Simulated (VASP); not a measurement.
This VASP 6.6.1 run on MnAu needs a look.

INCAR

```
SYSTEM = MnAu
AEXX = 0.2
AGGAC = 0.81
AGGAX = 0.72
ALDAC = 0.19
ALGO = Normal
EDIFF = 1E-8
ENCUT = 520
GGA = B3
GGA_COMPAT = .FALSE.
ISIF = 2
ISMEAR = -5
IVDW = 12
LASPH = .TRUE.
LCHARG = .FALSE.
LEFG = .TRUE.
LHFCALC = .TRUE.
LMAXMIX = 4
LORBIT = 11
LORBMOM = .TRUE.
LREAL = .FALSE.
LSORBIT = .TRUE.
LWAVE = .FALSE.
MAGMOM = 0 0 0 0 0 0 4 0 0 -4 0 0
NELM = 75
PREC = Accurate
PRECFOCK = Fast
SIGMA = 0.05
```

KPOINTS

```
k-points
0
G
  1 1 1
  0 0 0
```

Contents of POSCAR:

```
MnAu
1.0
    0.0000000000      3.2077580700      3.2077580700
    3.2077580700      0.0000000000      3.2077580700
    3.2077580700      3.2077580700      0.0000000000
Au Mn
2 2
Direct
    0.9714000000      0.0008140000      0.9874020000
    0.4714000000      0.5008140000      0.4874020000
    0.2330190000      0.2394450000      0.2784850000
    0.7330190000      0.7394450000      0.7784850000
```

Potentials or basis: VASP PAW PBE potentials, release 64 (Au, Mn_pv).

Command:

```bash
$ cat potpaw_PBE.64/Au/POTCAR potpaw_PBE.64/Mn_pv/POTCAR > POTCAR
$ mpirun -np 1 vasp_ncl > vasp.out
```

OUTCAR:

```text
SYSTEM = MnAu
   AEXX = 0.2
   EDIFF = 1E-8
   ENCUT = 520
   GGA = B3
   ISIF = 2
   ISMEAR = -5
   IVDW = 12
   LASPH = .TRUE.
   LHFCALC = .TRUE.
[... 148 lines left out ...]
|     EEEEEEE  RRRRRR   RRRRRR   OOOOOOO  RRRRRR      ###     ###     ###     |
|     E        R     R  R     R  O     O  R     R     ###     ###     ###     |
|     E        R     R  R     R  O     O  R     R     ###     ###     ###     |
|     EEEEE    RRRRRR   RRRRRR   O     O  RRRRRR       #       #       #      |
|     E        R   R    R   R    O     O  R   R                               |
|     E        R    R   R    R   O     O  R    R      ###     ###     ###     |
|     EEEEEEE  R     R  R     R  OOOOOOO  R     R     ###     ###     ###     |
|                                                                             |
|     IBZKPT: tetrahedron method fails for NKPT<4. NKPT = 1                   |
|                                                                             |
|       ---->  I REFUSE TO CONTINUE WITH THIS SICK JOB ... BYE!!! <----       |
|                                                                             |
 -----------------------------------------------------------------------------
```

On the terminal:

```text
POSCAR found type information on POSCAR AuMn
 POSCAR found :  2 types and       4 ions
[... 25 lines left out ...]

1
```

How did it end, and where is the flaw?

The program refused the input. The input holds a flaw that was put in on purpose: tetrahedra on too few k points (ISMEAR = -5; k = 1 × 1 × 1).

The VASP run behind this (4 atoms in its input) lasted 1 s of wall time on one MPI rank of Intel Xeon Platinum 8488C (Sapphire Rapids). The host was shared with other jobs.
